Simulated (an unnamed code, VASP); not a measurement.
# Cross-check of TiFe between VASP and the unnamed code, part 2 of 2

Aim: how closely do two programs agree when they are given the same cell, functional and k mesh? The cell is taken from a series of VASP runs on this material, whose earlier steps may have relaxed, scaled or displaced it; both programs get it as it stands.

VASP 6.6.1 and the unnamed code.

So far: The starting structure; VASP: relaxation of cell and atoms, PBEsol with D3(BJ).

### 3. The unnamed code: relaxation of cell and atoms, PBEsol with D3(BJ)

Level of this step: the unnamed code beside VASP: Kohn-Sham DFT, plane waves, PBEsol with D3(BJ) (unnamed code).

The unnamed code runs on its default PAW (the set named soft_2) files.

The same cell, functional, mesh and smearing now go to the unnamed code, which takes its cutoff from its data sets.

Contents of input.yaml:

```yaml
crystal:
  lattice:
    - [2.8803292115, 0.0, 0.0]
    - [0.0, 2.8803292115, 0.0]
    - [0.0, 0.0, 2.8803292115]
  atoms:
    - { symbol: Fe, position: [0.0, 0.0, 0.0], spin: 3.0 }
    - { symbol: Ti, position: [0.5, 0.5, 0.5], spin: 1.0 }
hamiltonian:
  xc: pbesol
  pseudopotentials: { kind: paw }
  dispersion: d3bj
magnetization:
  spin_polarized: true
kpoints:
  mp_grid: { grid: [10, 10, 10] }
scf:
  occupations: { method: methfessel_paxton, width: 0.1 }
relax:
  f_tol: 0.01
  max_steps: 60
  cell: { stress_tol: 0.05 }
output:
  forces: true
  stress: true
  write_density: true
  write_potential: true
  elf: true
  volumetric_format: npy
```

On the command line:

```sh
> dft run input.yaml --threads 4 --pin off --max-ram 9216MiB --backend cpu --events-out ev --progress --plain --runs-dir out
```

Numbers of over 12 decimals in the logs are rounded to 6 here.

The program printed:

```text
Engine: dft, aarch64-unknown-linux-gnu
Pseudopotentials: kind: paw
Pseudopotential: Fe, paw, valence charge 16, recommended cutoff 420 eV (normal), Fe.paw
Pseudopotential: Ti, paw, valence charge 12, recommended cutoff 420 eV (normal), Ti.paw
Functional definition: PBEsol
  exchange = pbesol_x
  correlation = pbesol_c
Crystal: 2 atoms, lattice volume = 23.896 Å³
Basis set: ecut = 420 eV, 461 PW (Γ), exchange–correlation on 40×40×40 points (8 copies of the dense FFT grid, shifted against one another)
Bands: 20, of which v1, the nominal top of the filled ones, is band 14 counted from 1 (13 counted from 0)
Symmetry: 48 space group operations
Space group: Pm-3m (ITA 221), of the structure as read, at distance tolerance 2.9e-5 Å
Magnetic group: BNS 221.92 (UNI 1594), of the structure as read, at distance tolerance 2.9e-5 Å
k-points: 56 of 1000
Non-local potential: Fe, projectors of the file, l = 0: 3, l = 1: 2, l = 2: 3, l = 3: 1
Non-local potential: Ti, projectors of the file, l = 0: 3, l = 1: 2, l = 2: 3, l = 3: 1
PAW form: soft (Blöchl's): semilocal exchange-correlation on the pseudo side does not see the compensation charge
PAW frozen core: Fe, regenerated for the run's functional, and the local potential with it (the file was generated under x = pbe(κ = 0.804, μ = 0.219515), c = pbe(β = 0.066725))
PAW frozen core: Ti, regenerated for the run's functional, and the local potential with it (the file was generated under x = pbe(κ = 0.804, μ = 0.219515), c = pbe(β = 0.066725))
PAW one-centre angular grid: Fe, 590 points (default); XC on 64 Gauss nodes
PAW one-centre angular grid: Ti, 590 points (default); XC on 64 Gauss nodes
Initial density: superposition of atomic densities (chi_scale 0.1, normalization cell)
Starting moments: Σ|m| = 4 μB on 2 of 2 sites
Initial wavefunctions: pseudopotential atomic-orbital guess
Functional: x = pbesol(κ = 0.804, μ = 0.123457), c = pbesol(β = 0.046)
SCF iter   1: F=—  HF=-6922.990108 eV  |F-HF|=—  |Δ(HF+E_count)|=         —  Δρ=1.22e-1 (↑1.22e-1 ↓4.45e-2)  dr2=2.39e0  dr2_m=1.10e0  M=2.073 μB ∫|m|=2.237 μB  β_m=0.30  ethr=3.10e-3  ⟨swp⟩=3.7  Hψ=8290  notcnv=0
Mixer restart at iter 1: flushing history
preconditioner: auto → none  [metal: Δε(μ)=0.016 eV  Ē_g=6.324 eV  σ=0.100 eV  W_gap=0.09  n_scr=6 (ndim 8)  ℏωp=26.3 eV  f_vac=0.000  D(μ)=2.32/eV (n_scr^D=26)  sad-step TF]
SCF iter   2: F=—  HF=-6922.499888 eV  |F-HF|=—  |Δ(HF+E_count)|=   4.90e-1  Δρ=7.58e-2 (↑7.58e-2 ↓4.28e-2)  dr2=6.44e-1  dr2_m=6.81e-1  M=1.877 μB ∫|m|=2.195 μB  β_m=0.51  ethr=3.10e-3  ⟨swp⟩=2.4  Hψ=4388  notcnv=0  defer=85
SCF iter   3: F=—  HF=-6923.846862 eV  |F-HF|=—  |Δ(HF+E_count)|=    1.35e0  Δρ=8.45e-2 (↑8.45e-2 ↓4.07e-2)  dr2=1.40e0  dr2_m=5.83e-1  M=1.123 μB ∫|m|=2.092 μB  β_m=0.45  ethr=2.30e-3  ⟨swp⟩=3.2  Hψ=4793  notcnv=0  defer=85
SCF iter   4: F=—  HF=-6924.257829 eV  |F-HF|=—  |Δ(HF+E_count)|=   4.11e-1  Δρ=3.93e-2 (↑3.07e-2 ↓3.93e-2)  dr2=3.14e-2  dr2_m=2.59e-1  M=0.717 μB ∫|m|=2.056 μB  β_m=0.67  ethr=2.30e-3  ⟨swp⟩=2.7  Hψ=4494  notcnv=0  defer=102
SCF iter   5: F=—  HF=-6924.997184 eV  |F-HF|=—  |Δ(HF+E_count)|=         —  Δρ=9.27e-2 (↑9.27e-2 ↓8.25e-2)  dr2=2.13e-2  dr2_m=1.67e0  M=0.009 μB ∫|m|=0.604 μB  β_m=1.00  ethr=1.12e-4  ⟨swp⟩=2.2  Hψ=4005  notcnv=0  defer=103
Mixer restart at iter 5: flushing history
SCF iter   6: F=—  HF=-6924.831883 eV  |F-HF|=—  |Δ(HF+E_count)|=   1.65e-1  Δρ=3.48e-2 (↑1.08e-2 ↓3.48e-2)  dr2=4.12e-1  dr2_m=3.19e-2  M=0.028 μB ∫|m|=0.370 μB  β_m=0.67  ethr=1.79e-4  ⟨swp⟩=2.5  Hψ=4982  notcnv=0  defer=113
SCF iter   7: F=—  HF=-6925.080003 eV  |F-HF|=—  |Δ(HF+E_count)|=   2.48e-1  Δρ=7.12e-2 (↑7.12e-2 ↓4.30e-2)  dr2=2.64e0  dr2_m=4.47e-2  M=-0.008 μB ∫|m|=0.198 μB  β_m=0.35  ethr=1.79e-4  ⟨swp⟩=3.1  Hψ=5680  notcnv=0  defer=112  recentre
SCF iter   8: F=—  HF=-6924.790640 eV  |F-HF|=—  |Δ(HF+E_count)|=   2.89e-1  Δρ=1.73e-2 (↑6.45e-3 ↓1.73e-2)  dr2=2.43e-2  dr2_m=3.04e-2  M=0.017 μB ∫|m|=0.259 μB  β_m=0.04  ethr=1.79e-4  ⟨swp⟩=2.7  Hψ=5437  notcnv=0  defer=125
SCF iter   9: F=—  HF=-6924.787393 eV  |F-HF|=—  |Δ(HF+E_count)|=   3.25e-3  Δρ=1.11e-2 (↑9.20e-3 ↓1.11e-2)  dr2=8.02e-4  dr2_m=2.25e-2  M=0.013 μB ∫|m|=0.221 μB  β_m=0.35  ethr=8.68e-5  ⟨swp⟩=2.0  Hψ=3398  notcnv=0  defer=119
SCF iter  10: F=—  HF=-6924.789038 eV  |F-HF|=—  |Δ(HF+E_count)|=   1.64e-3  Δρ=9.00e-4 (↑9.00e-4 ↓8.85e-4)  dr2=1.66e-4  dr2_m=4.14e-5  M=-0.000 μB ∫|m|=0.008 μB  β_m=0.44  ethr=2.86e-6  ⟨swp⟩=2.2  Hψ=4275  notcnv=0  defer=119
SCF iter  11: F=—  HF=-6924.788945 eV  |F-HF|=—  |Δ(HF+E_count)|=   9.23e-5  Δρ=6.16e-4 (↑6.16e-4 ↓6.12e-4)  dr2=1.94e-5  dr2_m=5.49e-5  M=-0.001 μB ∫|m|=0.011 μB  β_m=0.55  ethr=5.94e-7  ⟨swp⟩=2.1  Hψ=3592  notcnv=0  defer=117
SCF iter  12: F=—  HF=-6924.787544 eV  |F-HF|=—  |Δ(HF+E_count)|=         —  Δρ=1.83e-4 (↑1.44e-4 ↓1.83e-4)  dr2=3.07e-5  dr2_m=4.08e-7  M=0.000 μB ∫|m|=0.000 μB  β_m=0.55  ethr=6.93e-8  ⟨swp⟩=2.0  Hψ=3352  notcnv=0  defer=117
Mixer restart at iter 12: flushing history
iteration 12: the input's own smearing fills from here on; a Gaussian of 0.1 eV has filled iterations ahead of it
[...]
SCF iter  17: F=—  HF=-6924.787541 eV  |F-HF|=—  |Δ(HF+E_count)|=   1.47e-9  S|Δr|=    0.00e0  Δρ=4.05e-6 (↑2.12e-6 ↓4.05e-6)  dr2=7.13e-9  dr2_m=7.34e-10  M=0.000 μB ∫|m|=0.000 μB  β_m=0.89  ethr=1.07e-10  ⟨swp⟩=5.8  Hψ=8936  notcnv=0
SCF iter  18: F=—  HF=-6924.787541 eV  |F-HF|=—  |Δ(HF+E_count)|=  4.40e-10  S|Δr|=    0.00e0  Δρ=2.18e-6 (↑2.18e-6 ↓6.68e-7)  dr2=6.17e-10  dr2_m=4.28e-10  M=0.000 μB ∫|m|=0.000 μB  β_m=0.94  ethr=2.55e-11  ⟨swp⟩=5.5  Hψ=8932  notcnv=0
SCF iter  19: F=—  HF=-6924.787541 eV  |F-HF|=—  |Δ(HF+E_count)|=  4.26e-10  S|Δr|=    0.00e0  Δρ=1.10e-6 (↑3.89e-7 ↓1.10e-6)  dr2=1.97e-10  dr2_m=7.21e-11  M=0.000 μB ∫|m|=0.000 μB  β_m=0.86  ethr=2.20e-12  ⟨swp⟩=5.4  Hψ=8805  notcnv=0
SCF iter  20: F=-6924.787541 eV  HF=-6924.787541 eV  |F-HF|=1.46e-11  |Δ(HF+E_count)|=  1.36e-11  S|Δr|=    0.00e0  Δρ=3.22e-7 (↑3.22e-7 ↓9.85e-8)  dr2=1.73e-11  dr2_m=8.39e-12  M=0.000 μB ∫|m|=0.000 μB  ethr=1.00e-12  ⟨swp⟩=5.0  Hψ=8336  notcnv=0
WARN: the starting moments were not kept: the SCF closed with an absolute magnetisation of 1.7e-5 μB, where they sum to 4 μB in size (2 sites). That is at most 0.1 of that sum. Measured as dr2_m measures the in/out step, that magnetisation stands 1.9e-10 eV from none, at or under the dr2_threshold of 1.0e-7 eV: it is no larger than a step whose dr2_m would equal this threshold. The system may hold no moment; this SCF [...]
SCF 1 converged in 20 iterations: F = -6924.787541 eV  dr2 = 1.73e-11
  greatest PAW one-centre occupation: 1.000 electrons in one spin orbital (limit 2), on the Fe atom at site 0 (counted from 0), in its partial waves of l = 0
relax step   1: F+E_penalty+E_count = -6924.78754133 eV  Δ(F+E_penalty+E_count) = +0.000e0 eV  max|allowed force component| = 1.654e-28 eV/Å  Δτ_max = 0.0000 Å  P = +0.651 GPa  Ω = 23.896 Å³  (20 SCF iters, accepted)
[...]
relax step   2: F+E_penalty+E_count = -6924.78765168 eV  Δ(F+E_penalty+E_count) = -1.104e-4 eV  max|allowed force component| = 7.428e-30 eV/Å  Δτ_max = 0.0000 Å  P = +0.103 GPa  Ω = 23.953 Å³  energy of the carried Pulay correction = -2.371e-5 eV  (10 SCF iters, dr2 threshold 2.00e-7 eV, accepted)
[...]
relax step   3: F+E_penalty+E_count = -6924.78765070 eV  Δ(F+E_penalty+E_count) = +9.855e-7 eV  max|allowed force component| = 4.010e-30 eV/Å  Δτ_max = 0.0000 Å  P = +0.000 GPa  Ω = 23.964 Å³  energy of the carried Pulay correction = -2.818e-5 eV  (8 SCF iters, dr2 threshold 2.66e-8 eV, accepted)
[...]
relax step   4: F+E_penalty+E_count = -6924.78766600 eV  Δ(F+E_penalty+E_count) = -1.530e-5 eV  max|allowed force component| = 1.775e-30 eV/Å  Δτ_max = 0.0000 Å  P = +0.003 GPa  Ω = 23.964 Å³  stress off target by 2.97e-3 GPa  SCF on the basis re-selected at this cell (its energy is not comparable with the rows above)  (5 SCF iters)
basis re-selected at this cell: Δ(F+E_penalty+E_count) = -1.530e-5 eV, ΔP = +0.003 GPa vs the last step (what re-selecting the basis moved, of the pressure what is left beyond the Pulay correction that the steps carried, after the strain that the cell walked since its last selection, with what the two solves' SCF thresholds leave and, on support functions, any second-order correction that the steps lacked; it is no m [...]
SCF converged after 5 iterations
Stability not checked: this state was not tested for a lower state beside it, because cold or Methfessel-Paxton smearing, or corrected tetrahedra, fill the levels in a way that the test cannot read (fill_not_monotonic; see scf.lower_state_search)
Magnetization: 0.0000 μB (14.0000 up, 14.0000 down)
Absolute magnetization: 0.0000 μB (∫|ρ↑−ρ↓|, with the PAW one-centre terms)
Spin contamination: 0.0000 ħ² per cell (⟨S²⟩ above its minimum at these occupations)
Per-site moments (μB) at R_I (Å): [(-6.207659735458398e-8, 1.029929), (1.7968541431934688e-7, 1.029929)]
Free energy (F): -6924.787666 eV
Harris-Foulkes:  -6924.787666 eV  (|F-HF|=2.73e-12)
Internal energy: -6924.787539 eV  (E = F + TS)
E sigma→0 (E₀):  -6924.787634 eV
Entropy (-TS):   -0.000127 eV (-0.063 meV/atom)
Fermi energy:    18.882317 eV
--- Per-component energies (eV) ---
  E_band       = -301.573815
  E_kinetic    = 634.949586
  E_local      = -2795.311156  (includes V_loc(G=0)·N_el)
  E_nonlocal   = 223.344274
  E_hartree    = 1190.259720
  E_xc         = -217.768947
  E_vxc        = -278.201590  (∫ρ·V_xc dr)
  E_paw        = -2356.224568  (= ΣΔE_a)
  E_vpaw       = -466.875398  (= ΣTr[D̂ρ^β])
  E_aug_tail   = 0.001017  (compensation charges beyond the density's cutoff)
  E_ewald      = -3603.247409
  E_disp       = -1.108642  (pairwise vdW)
  E_core_change = 0.318586  (= ΣΔE_core)
  E_smearing   = -0.000127  (= −TS)
  E_closure    = 0.000000  (closes the sum)
  Σ components = -6924.787666   (vs F -6924.787666, Δ=0.00e0)
--- Forces (eV/Å), atoms counted from 1 ---
  atom   1  Fe     0.00000000     0.00000000    -0.00000000
  atom   2  Ti    -0.00000000     0.00000000     0.00000000
  max |Σ_I F_I| component: 2.76e-30 eV/Å
--- Stress (GPa, compression-positive) ---
        0.002970      -0.000000       0.000000
       -0.000000       0.002970      -0.000000
        0.000000      -0.000000       0.002970
  P = ⅓ Tr σ = 0.0030 GPa (0.030 kbar)
--- Band table (eV; the first three rows and the last of 112) ---
  k-point 0 ↑: bands = [... 10 lower, 14.6799, 17.7614, 17.7614, 17.7614, 20.2468, 20.2468, 22.3999, 22.3999, ... 2 higher]
  k-point 1 ↑: bands = [... 10 lower, 14.8029, 17.7454, 17.7454, 17.8112, 20.1049, 20.3005, 22.0674, 22.0674, ... 2 higher]
  k-point 2 ↑: bands = [... 10 lower, 15.1160, 17.7117, 17.7117, 17.9486, 19.6996, 20.4148, 21.3319, 21.3319, ... 2 higher]
  k-point 55 ↓: bands = [... 10 lower, 16.5874, 16.7523, 16.7523, 16.7523, 18.9499, 18.9499, 22.7359, 22.7359, ... 2 higher]
--- Relaxed structure (3 steps of the walk, 3 accepted, 1 SCFs on fresh bases) ---
  F+E_penalty+E_count = -6924.78766600 eV   max|allowed force component| = 1.775e-30 eV/Å   (the final SCF, on the basis selected at the relaxed cell)
  cell:  # Å, volume = 23.9639 Å³
    - [2.883053, 0, 0]
    - [0, 2.883053, 0]
    - [0, 0, 2.883053]
  atoms:
    - { symbol: Fe, position: [0, 0, 0] }
    - { symbol: Ti, position: [0.5, 0.5, 0.5] }
```

The job ended after 9.1 s (4 threads of Arm Neoverse N1, shared host; peak memory 0.36 GiB).

### 4. Differences

Known differences besides the potentials themselves: both relaxations stop at a tolerance, which leaves soft axes loose, and VASP keeps its plane-wave basis; the data sets hold 28 valence electrons in the unnamed code (default PAW (the set named soft_2) files) and 20 in VASP; the cutoff is 420 eV in the unnamed code and 450 eV in VASP; the unnamed code makes its cores anew for this functional, VASP keeps those of its PBE data sets; VASP leaves aspherical gradient terms in its spheres out (LASPH is not set), the unnamed code keeps them; the unnamed code adds a Pulay correction to the stress that steers its cell, VASP none. Total energies have different zeros and are not compared.

The two programs side by side:

```tsv
quantity	unnamed code	VASP	difference
volume (Å³)	23.96	23.87	+0.39 %
edge a after relaxation, in the typed setting (Å)	2.883	2.879	+0.13 %
```

The walks stopped with 0.00 GPa left in the unnamed code and 0.05 GPa in VASP; each walk ends within a tolerance, so the volume difference is uncertain by about these residues over the bulk modulus, most in soft cells.

### 5. What came out

```
difference in volume (relaxation of cell and atoms, PBEsol with D3(BJ)) : 0.39 %
```

The difference in volume is 0.39 % (relaxation of cell and atoms, PBEsol with D3(BJ)), within the 1.2 % picked in this series as the mark of a large difference, as far as the stopping tolerances let one tell. Such differences can come from data sets, numerical settings and the points named under the comparisons, not from the functional's error against experiment.

[Lines on the potential files, build, host, timing and source positions are cut from VASP's logs without a mark.]

[Logs are printed without paths, hosts, clocks, repeated set-up lines and the standing remarks that a program may print on its own settings, such as how far it seeks lower states.]

[Hosts, paths, dates, database ids (printed as entryN), source tags and the programs' standing remarks are cut or masked in the printed files.]
